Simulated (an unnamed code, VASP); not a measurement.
# Cross-check of YSi2Ni2 between VASP and the unnamed code

Aim: how closely do two programs agree when they are given the same cell, functional and k mesh? The cell comes out of the VASP series on this material, whose earlier steps may have relaxed, scaled or displaced it; both programs get it as it stands.

Calculated with the unnamed code; plane waves, with VASP 6.6.1 beside it; relaxation of cell and atoms at LDA and relaxation of cell and atoms at PBE.

## Step 1: Starting point

The structure is tetragonal, space group I4/mmm (No. 139). Conventional cell: a = 3.893 Å, b = 3.893 Å, c = 9.365 Å, α = 90.00°, β = 90.00°, γ = 90.00°. Nearest to Y lie 10 Si at 3.00 to 3.49 Å and 8 Ni at 3.04 Å. Ni has 4 Si at 2.26 Å and 4 Ni at 2.75 Å and 4 Y at 3.04 Å nearest. Si has 4 Ni at 2.26 Å and 1 Si at 2.39 Å and 5 Y at 3.00 to 3.49 Å nearest. Farther neighbours are not listed.

Coordinates:

```cif
data_structure
_symmetry_space_group_name_H-M 'I4/mmm'
_symmetry_Int_Tables_number 139
_cell_length_a 3.8931
_cell_length_b 3.8931
_cell_length_c 9.3647
_cell_angle_alpha 90.000
_cell_angle_beta 90.000
_cell_angle_gamma 90.000
_cell_volume 141.94
loop_
_atom_site_label
_atom_site_type_symbol
_atom_site_symmetry_multiplicity
_atom_site_Wyckoff_symbol
_atom_site_fract_x
_atom_site_fract_y
_atom_site_fract_z
_atom_site_occupancy
Y1 Y 2 a 0.00000 0.00000 0.00000 1
Ni1 Ni 4 d 0.50000 0.00000 0.25000 1
Si1 Si 4 e 0.50000 0.50000 0.12778 1
```

## Step 2: VASP: relaxation of cell and atoms, LDA

The relaxed volume is the usual yardstick between codes: its relative difference is about their pressure difference at one cell divided by the bulk modulus.

Lines of VASP's logs that name or quote its potential files are left out.

INCAR

```
SYSTEM = YSi2Ni2
PREC = Accurate
ENCUT = 450
EDIFF = 1E-06
NELM = 100
ISMEAR = 1
SIGMA = 0.15
LREAL = .FALSE.
ALGO = Normal
GGA = CA
NBANDS = 30
ISPIN = 2
MAGMOM = 0 1 1 0 0
LASPH = .TRUE.
LMAXMIX = 4
LORBIT = 11
LWAVE = .FALSE.
LCHARG = .FALSE.
KPAR = 8
IBRION = 2
NSW = 50
ISIF = 3
EDIFFG = -0.006
```

POSCAR

```
YSi2Ni2
1.0
   -1.9465687412      1.9465687412      4.6823267010
    1.9465687412     -1.9465687412      4.6823267010
    1.9465687412      1.9465687412     -4.6823267010
Y Ni Si
1 2 2
Direct
    0.0000000000      0.0000000000      0.0000000000
    0.2500000000      0.7500000000      0.5000000000
    0.7500000000      0.2500000000      0.5000000000
    0.6277812992      0.6277812992      0.0000000000
    0.3722187008      0.3722187008      0.0000000000
```

KPOINTS

```
Automatic mesh
0
Gamma
10 10 10
0 0 0
```

PAW data sets: Y_sv, Ni and Si (LDA family, release 64).

On the command line:

```bash
$ mpirun -np 8 vasp_std
```

Numbers of over 12 decimals in the logs are rounded to 6 here.

What it wrote:

```text
[banner, memory and clock lines left out]
running    8 mpi-ranks, on    1 nodes
 distrk:  each k-point on    1 cores,    8 groups
 distr:  one band on    1 cores,    1 groups

 POSCAR found type information on POSCAR Y NiSi
 POSCAR found :  3 types and       5 ions
|                                                                             |
|           W    W    AA    RRRRR   N    N  II  N    N   GGGG   !!!           |
|           W    W   A  A   R    R  NN   N  II  NN   N  G    G  !!!           |
|           W    W  A    A  R    R  N N  N  II  N N  N  G       !!!           |
|           W WW W  AAAAAA  RRRRR   N  N N  II  N  N N  G  GGG   !            |
|           WW  WW  A    A  R   R   N   NN  II  N   NN  G    G                |
|           W    W  A    A  R    R  N    N  II  N    N   GGGG   !!!           |
|                                                                             |
|     For optimal performance we recommend to set                             |
|       NCORE = 2 up to number-of-cores-per-socket                            |
|     NCORE specifies how many cores store one orbital (NPAR=cpu/NCORE).      |
|     This setting can greatly improve the performance of VASP for DFT.       |
|     The default, NCORE=1 might be grossly inefficient on modern             |
|     multi-core architectures or massively parallel machines. Do your        |
|     Unfortunately you need to use the default for GW and RPA                |
|     calculations (for HF NCORE is supported but not extensively tested      |
|     yet).                                                                   |
|                                                                             |

 LDA part: xc-table for (Slater(with rela. corr.)+CA(PZ))
 , standard interpolation
 POSCAR, INCAR and KPOINTS ok, starting setup
 FFT: planning ... GRIDC
 FFT: planning ... GRID_SOFT
 FFT: planning ... GRID
 WAVECAR not read
 entering main loop
       N       E                     dE             d eps       ncg     rms          rms(c)
DAV:   1     0.227126916290E+03    0.22713E+03   -0.15868E+04 12240   0.130E+03
DAV:   2    -0.241080453697E+02   -0.25123E+03   -0.23981E+03 12594   0.314E+02
DAV:   3    -0.402741549841E+02   -0.16166E+02   -0.15670E+02 14602   0.856E+01
DAV:   4    -0.409751558939E+02   -0.70100E+00   -0.69627E+00 18488   0.152E+01
DAV:   5    -0.409880681022E+02   -0.12912E-01   -0.12907E-01 15074   0.193E+00    0.420E+01
DAV:   6    -0.486219150793E+02   -0.76338E+01   -0.77173E+01 14754   0.136E+02    0.345E+01
DAV:   7    -0.366741580675E+02    0.11948E+02   -0.33433E+01 15668   0.936E+01    0.175E+01
DAV:   8    -0.374330743943E+02   -0.75892E+00   -0.51259E+00 19486   0.203E+01    0.148E+01
DAV:   9    -0.367417648435E+02    0.69131E+00   -0.28610E+00 15672   0.245E+01    0.504E+00
DAV:  10    -0.367907661998E+02   -0.49001E-01   -0.17153E-01 16714   0.418E+00    0.252E+00
DAV:  11    -0.367812822720E+02    0.94839E-02   -0.28764E-02 17228   0.234E+00    0.110E+00
DAV:  12    -0.367808633655E+02    0.41891E-03   -0.46942E-03 16898   0.527E-01    0.582E-01
DAV:  13    -0.367795385350E+02    0.13248E-02   -0.18000E-03 18638   0.562E-01    0.177E-01
DAV:  14    -0.367795709806E+02   -0.32446E-04   -0.32816E-04 17120   0.132E-01    0.101E-01
DAV:  15    -0.367795336680E+02    0.37313E-04   -0.68602E-05 17300   0.121E-01    0.324E-02
DAV:  16    -0.367795359594E+02   -0.22913E-05   -0.86812E-06 15118   0.208E-02    0.266E-02
DAV:  17    -0.367795334072E+02    0.25522E-05   -0.47592E-06 13290   0.305E-02    0.417E-03
DAV:  18    -0.367795334434E+02   -0.36253E-07   -0.70456E-07  8130   0.573E-03
   1 F= -.36779533E+02 E0= -.36779107E+02  d E =-.367795E+02  mag=     0.0002
[... from here on, the cycles between the ionic steps are left out ...]
   2 F= -.36779518E+02 E0= -.36779085E+02  d E =0.157955E-04  mag=     0.0000
   3 F= -.36778658E+02 E0= -.36778207E+02  d E =0.875868E-03  mag=     0.0000
   4 F= -.36779453E+02 E0= -.36779018E+02  d E =0.802328E-04  mag=    -0.0000
   5 F= -.36779495E+02 E0= -.36779062E+02  d E =0.381903E-04  mag=    -0.0000
   6 F= -.36779509E+02 E0= -.36779077E+02  d E =0.243838E-04  mag=    -0.0000
   7 F= -.36779513E+02 E0= -.36779081E+02  d E =0.200718E-04  mag=    -0.0000
   8 F= -.36779549E+02 E0= -.36779119E+02  d E =-.358292E-04  mag=    -0.0000
   9 F= -.36779280E+02 E0= -.36778857E+02  d E =0.233301E-03  mag=     0.0000
  10 F= -.36779527E+02 E0= -.36779099E+02  d E =-.136406E-04  mag=    -0.0000
  11 F= -.36779539E+02 E0= -.36779110E+02  d E =-.256275E-04  mag=    -0.0000
  12 F= -.36779547E+02 E0= -.36779117E+02  d E =-.336096E-04  mag=    -0.0000
  13 F= -.36779549E+02 E0= -.36779119E+02  d E =-.352961E-04  mag=    -0.0000
 curvature:  -0.09 expect dE=-0.425E-05 dE for cont linesearch -0.399E-05
 ZBRENT: bisectioning
 opt :   0.4248  next Energy=   -36.779551 (dE=-0.379E-04)
 bond charge predicted
       N       E                     dE             d eps       ncg     rms          rms(c)
DAV:   1    -0.367795527066E+02   -0.36454E-05   -0.29917E-05 13782   0.685E-02    0.216E-02
DAV:   2    -0.367795627228E+02   -0.10016E-04   -0.77404E-05 14734   0.139E-01    0.326E-02
DAV:   3    -0.367795489961E+02    0.13727E-04   -0.39435E-05 14752   0.102E-01    0.447E-03
DAV:   4    -0.367795488909E+02    0.10512E-06   -0.10599E-06  8528   0.666E-03
  14 F= -.36779549E+02 E0= -.36779119E+02  d E =-.355193E-04  mag=    -0.0000
 curvature:  -0.06 expect dE=-0.445E-06 dE for cont linesearch -0.330E-06
 trial: gam= 0.00000 g(F)=  0.809E-06 g(S)=  0.659E-05 ort =-0.324E-04 (trialstep = 0.400E+00)
 search vector abs. value=  0.739E-05
 reached required accuracy - stopping structural energy minimisation
```

OUTCAR, selected parts (step 2):

```text
ion  position               nearest neighbor table
   1  0.000  0.000  0.000-   4 3.00   5 3.00   4 3.00   5 3.00   4 3.00   5 3.00   5 3.00   4 3.00
                             3 3.04   3 3.04   2 3.04   2 3.04   2 3.04   3 3.04   2 3.04   3 3.04
   2  0.250  0.750  0.500-   5 2.26   4 2.26   5 2.26   4 2.26   3 2.75   3 2.75   3 2.75   3 2.75
                             1 3.04   1 3.04   1 3.04   1 3.04
   3  0.750  0.250  0.500-   5 2.26   4 2.26   5 2.26   4 2.26   2 2.75   2 2.75   2 2.75   2 2.75
                             1 3.04   1 3.04   1 3.04   1 3.04
   4  0.628  0.628  0.000-   2 2.26   3 2.26   2 2.26   3 2.26   5 2.39   1 3.00   1 3.00   1 3.00
                             1 3.00   1 3.49
   5  0.372  0.372  0.000-   2 2.26   3 2.26   2 2.26   3 2.26   4 2.39   1 3.00   1 3.00   1 3.00
                             1 3.00   1 3.49

  LATTYP: Found a body centered tetragonal cell.
 ALAT       =     3.8931374824
 C/A-ratio  =     2.4054258151

 Subroutine GETGRP returns: Found 16 space group operations
 (whereof 16 operations were pure point group operations)

The static configuration has the point symmetry D_4h.

 Found    102 irreducible k-points:

   k-points           NKPTS =    102   k-points in BZ     NKDIM =    102   number of bands    NBANDS=     30

   dimension x,y,z NGX =    40 NGY =   40 NGZ =   40
   dimension x,y,z NGXF=    80 NGYF=   80 NGZF=   80

   ENCUT  =  450.0 eV  33.07 Ry    5.75 a.u.   9.39  9.39  9.39*2*pi/ulx,y,z

   NELECT =      39.0000    total number of electrons

 k-points in reciprocal lattice and weights: Automatic mesh
   0.00000000  0.00000000  0.00000000       0.001
   0.10000000 -0.00000000  0.00000000       0.008
   0.20000000 -0.00000000  0.00000000       0.008
   0.30000000 -0.00000000  0.00000000       0.008
   0.40000000 -0.00000000  0.00000000       0.008
   0.50000000 -0.00000000  0.00000000       0.004
   0.10000000  0.10000000  0.00000000       0.008
   0.20000000  0.10000000  0.00000000       0.016
   0.30000000  0.10000000  0.00000000       0.016
[...]
-0.40000000 -0.40000000  0.40000000       0.002
   0.50000000  0.50000000  0.50000000       0.001

 average (electrostatic) potential at core
       1 -31.4900       2 -83.1413       3 -83.1413       4 -82.1923       5 -82.1923

 E-fermi :   8.2065

 spin component 1
 k-point     1 :       0.0000    0.0000    0.0000
  band No.  band energies     occupation
    ...
     16       6.6507      1.00000
     17       6.8619      1.00000
     18       6.8619      1.00000
     19       7.3084      1.00000
     20       7.6392      1.00000
     21      10.2051     -0.00000
     22      10.2051     -0.00000
     23      11.3352      0.00000
     24      11.9205      0.00000
     25      12.9479      0.00000
    ...

 k-point     2 :       0.1000   -0.0000    0.0000
  band No.  band energies     occupation
    ...
     16       6.6165      1.00000
     17       6.6975      1.00000
     18       6.7638      1.00000
     19       7.5570      1.00000
     20       7.6190      1.00000
     21       9.7303     -0.00000
     22      10.1218     -0.00000
     23      11.9882      0.00000
     24      12.2986      0.00000
     25      12.7029      0.00000
    ...

 k-point     3 :       0.2000   -0.0000    0.0000
  band No.  band energies     occupation
    ...
     16       6.4798      1.00000
     17       6.5044      1.00000
     18       6.8141      1.00000
     19       7.6392      1.00000
     20       7.9834      1.02822
     21       9.1964     -0.00000
     22      10.2123     -0.00000
     23      11.9576      0.00000
     24      13.0350      0.00000
     25      13.3352      0.00000
    ...

 k-point     4 :       0.3000   -0.0000    0.0000
  band No.  band energies     occupation
    ...
     16       6.2893      1.00000
     17       6.3995      1.00000
     18       6.8531      1.00000
     19       8.0178      1.03530
     20       8.1677      0.71083
     21       9.2364     -0.00000
     22      10.6872     -0.00000
     23      11.3928      0.00000
     24      12.8564      0.00000
     25      13.0573      0.00000
    ...

 k-point     5 :       0.4000   -0.0000    0.0000
  band No.  band energies     occupation
    ...
     15       6.0182      1.00000
     16       6.0737      1.00000
     17       6.3591      1.00000
     18       6.7789      1.00000
     19       8.0397      1.03317
     20       8.7811     -0.00000
     21       9.9257     -0.00000
     22      10.6209     -0.00000
     23      11.5801      0.00000
     24      11.8734      0.00000
    ...

 k-point     6 :       0.5000   -0.0000    0.0000
  band No.  band energies     occupation
    ...
     15       5.9261      1.00000
     16       5.9582      1.00000
     17       6.3461      1.00000
     18       6.7428      1.00000
     19       7.9737      1.02529
     20       9.6047     -0.00000
     21       9.8571     -0.00000
     22      10.8439     -0.00000
     23      10.8612     -0.00000
     24      12.2290      0.00000
    ...

  Total       -0.0103207     -0.0103207     -0.0216683      0.0000000      0.0000000      0.0000000
  in kB       -0.2330888     -0.2330888     -0.4893693      0.0000000      0.0000000      0.0000000
  external PRESSURE =      -0.3185156 kB  Pullay stress =       0.0000000 kB

  energy-cutoff  :      450.00
  volume of cell :       70.94
      direct lattice vectors                 reciprocal lattice vectors
    -1.946675866  1.946675866  4.680052200     0.000000000  0.256848101  0.106836415
     1.946675866 -1.946675866  4.680052200     0.256848101  0.000000000  0.106836415
     1.946675866  1.946675866 -4.680052200     0.256848101  0.256848101  0.000000000

 POSITION                                       TOTAL-FORCE (eV/Angst)
 -----------------------------------------------------------------------------------
      0.00000      0.00000      0.00000        -0.000000     -0.000000      0.000000
      1.94668      0.00000      2.34003        -0.000000     -0.000000      0.000000
      0.00000      1.94668      2.34003        -0.000000     -0.000000      0.000000
      0.00000      0.00000      5.87599         0.000000      0.000000      0.002896
      0.00000      0.00000      3.48411        -0.000000     -0.000000     -0.002896
 -----------------------------------------------------------------------------------
    total drift:                               -0.000000     -0.000000     -0.000000

  FREE ENERGIE OF THE ION-ELECTRON SYSTEM (eV)
  ---------------------------------------------------
  free  energy   TOTEN  =       -36.7795488909 eV

  energy  without entropy=      -36.7782586501  energy(sigma->0) =      -36.77911881

 reached required accuracy - stopping structural energy minimisation

 total charge
# of ion       s       p       d       f       tot
--------------------------------------------------
    1        2.180   6.439   1.114   0.047   9.780
    2        0.522   0.615   8.472   0.000   9.609
    3        0.522   0.615   8.472   0.000   9.609
    4        0.760   0.960   0.000   0.000   1.720
    5        0.760   0.960   0.000   0.000   1.720
--------------------------------------------------
tot          4.744   9.589  18.059   0.047  32.439

 magnetization (x)
# of ion       s       p       d       f       tot
--------------------------------------------------
    1       -0.000   0.000   0.000   0.000   0.000
    2        0.000   0.000  -0.000   0.000  -0.000
    3        0.000   0.000  -0.000   0.000  -0.000
    4       -0.000  -0.000   0.000   0.000  -0.000
    5       -0.000  -0.000   0.000   0.000  -0.000
--------------------------------------------------
tot         -0.000   0.000  -0.000   0.000  -0.000

[... 1 further part left out ...]
```

CONTCAR:

```
YSi2Ni2
   1.00000000000000
    -1.9466758664960486    1.9466758664960486    4.6800521999091798
     1.9466758664960486   -1.9466758664960486    4.6800521999091798
     1.9466758664960486    1.9466758664960486   -4.6800521999091798
  Y               Ni              Si
     1     2     2
Direct
     0.0000000000000000    0.0000000000000000    0.0000000000000000
     0.2500000000000000    0.7500000000000000    0.5000000000000000
     0.7500000000000000    0.2500000000000000    0.5000000000000000
     0.6277697935222594    0.6277697935222594    0.0000000000000000
     0.3722302064777405    0.3722302064777405    0.0000000000000000
```

The run keeps the 16 symmetry operations of its start, so it cannot find a distortion of lower symmetry.

(Continued in part 2 of 3.)

[Lines on the potential files, build, host, timing and source positions are cut from VASP's logs without a mark.]

[Logs are printed without paths, hosts, clocks, repeated set-up lines and the standing remarks that a program may print on its own settings, such as how far it seeks lower states.]

[Hosts, paths, dates, database ids (printed as entryN), source tags and the programs' standing remarks are cut or masked in the printed files.]
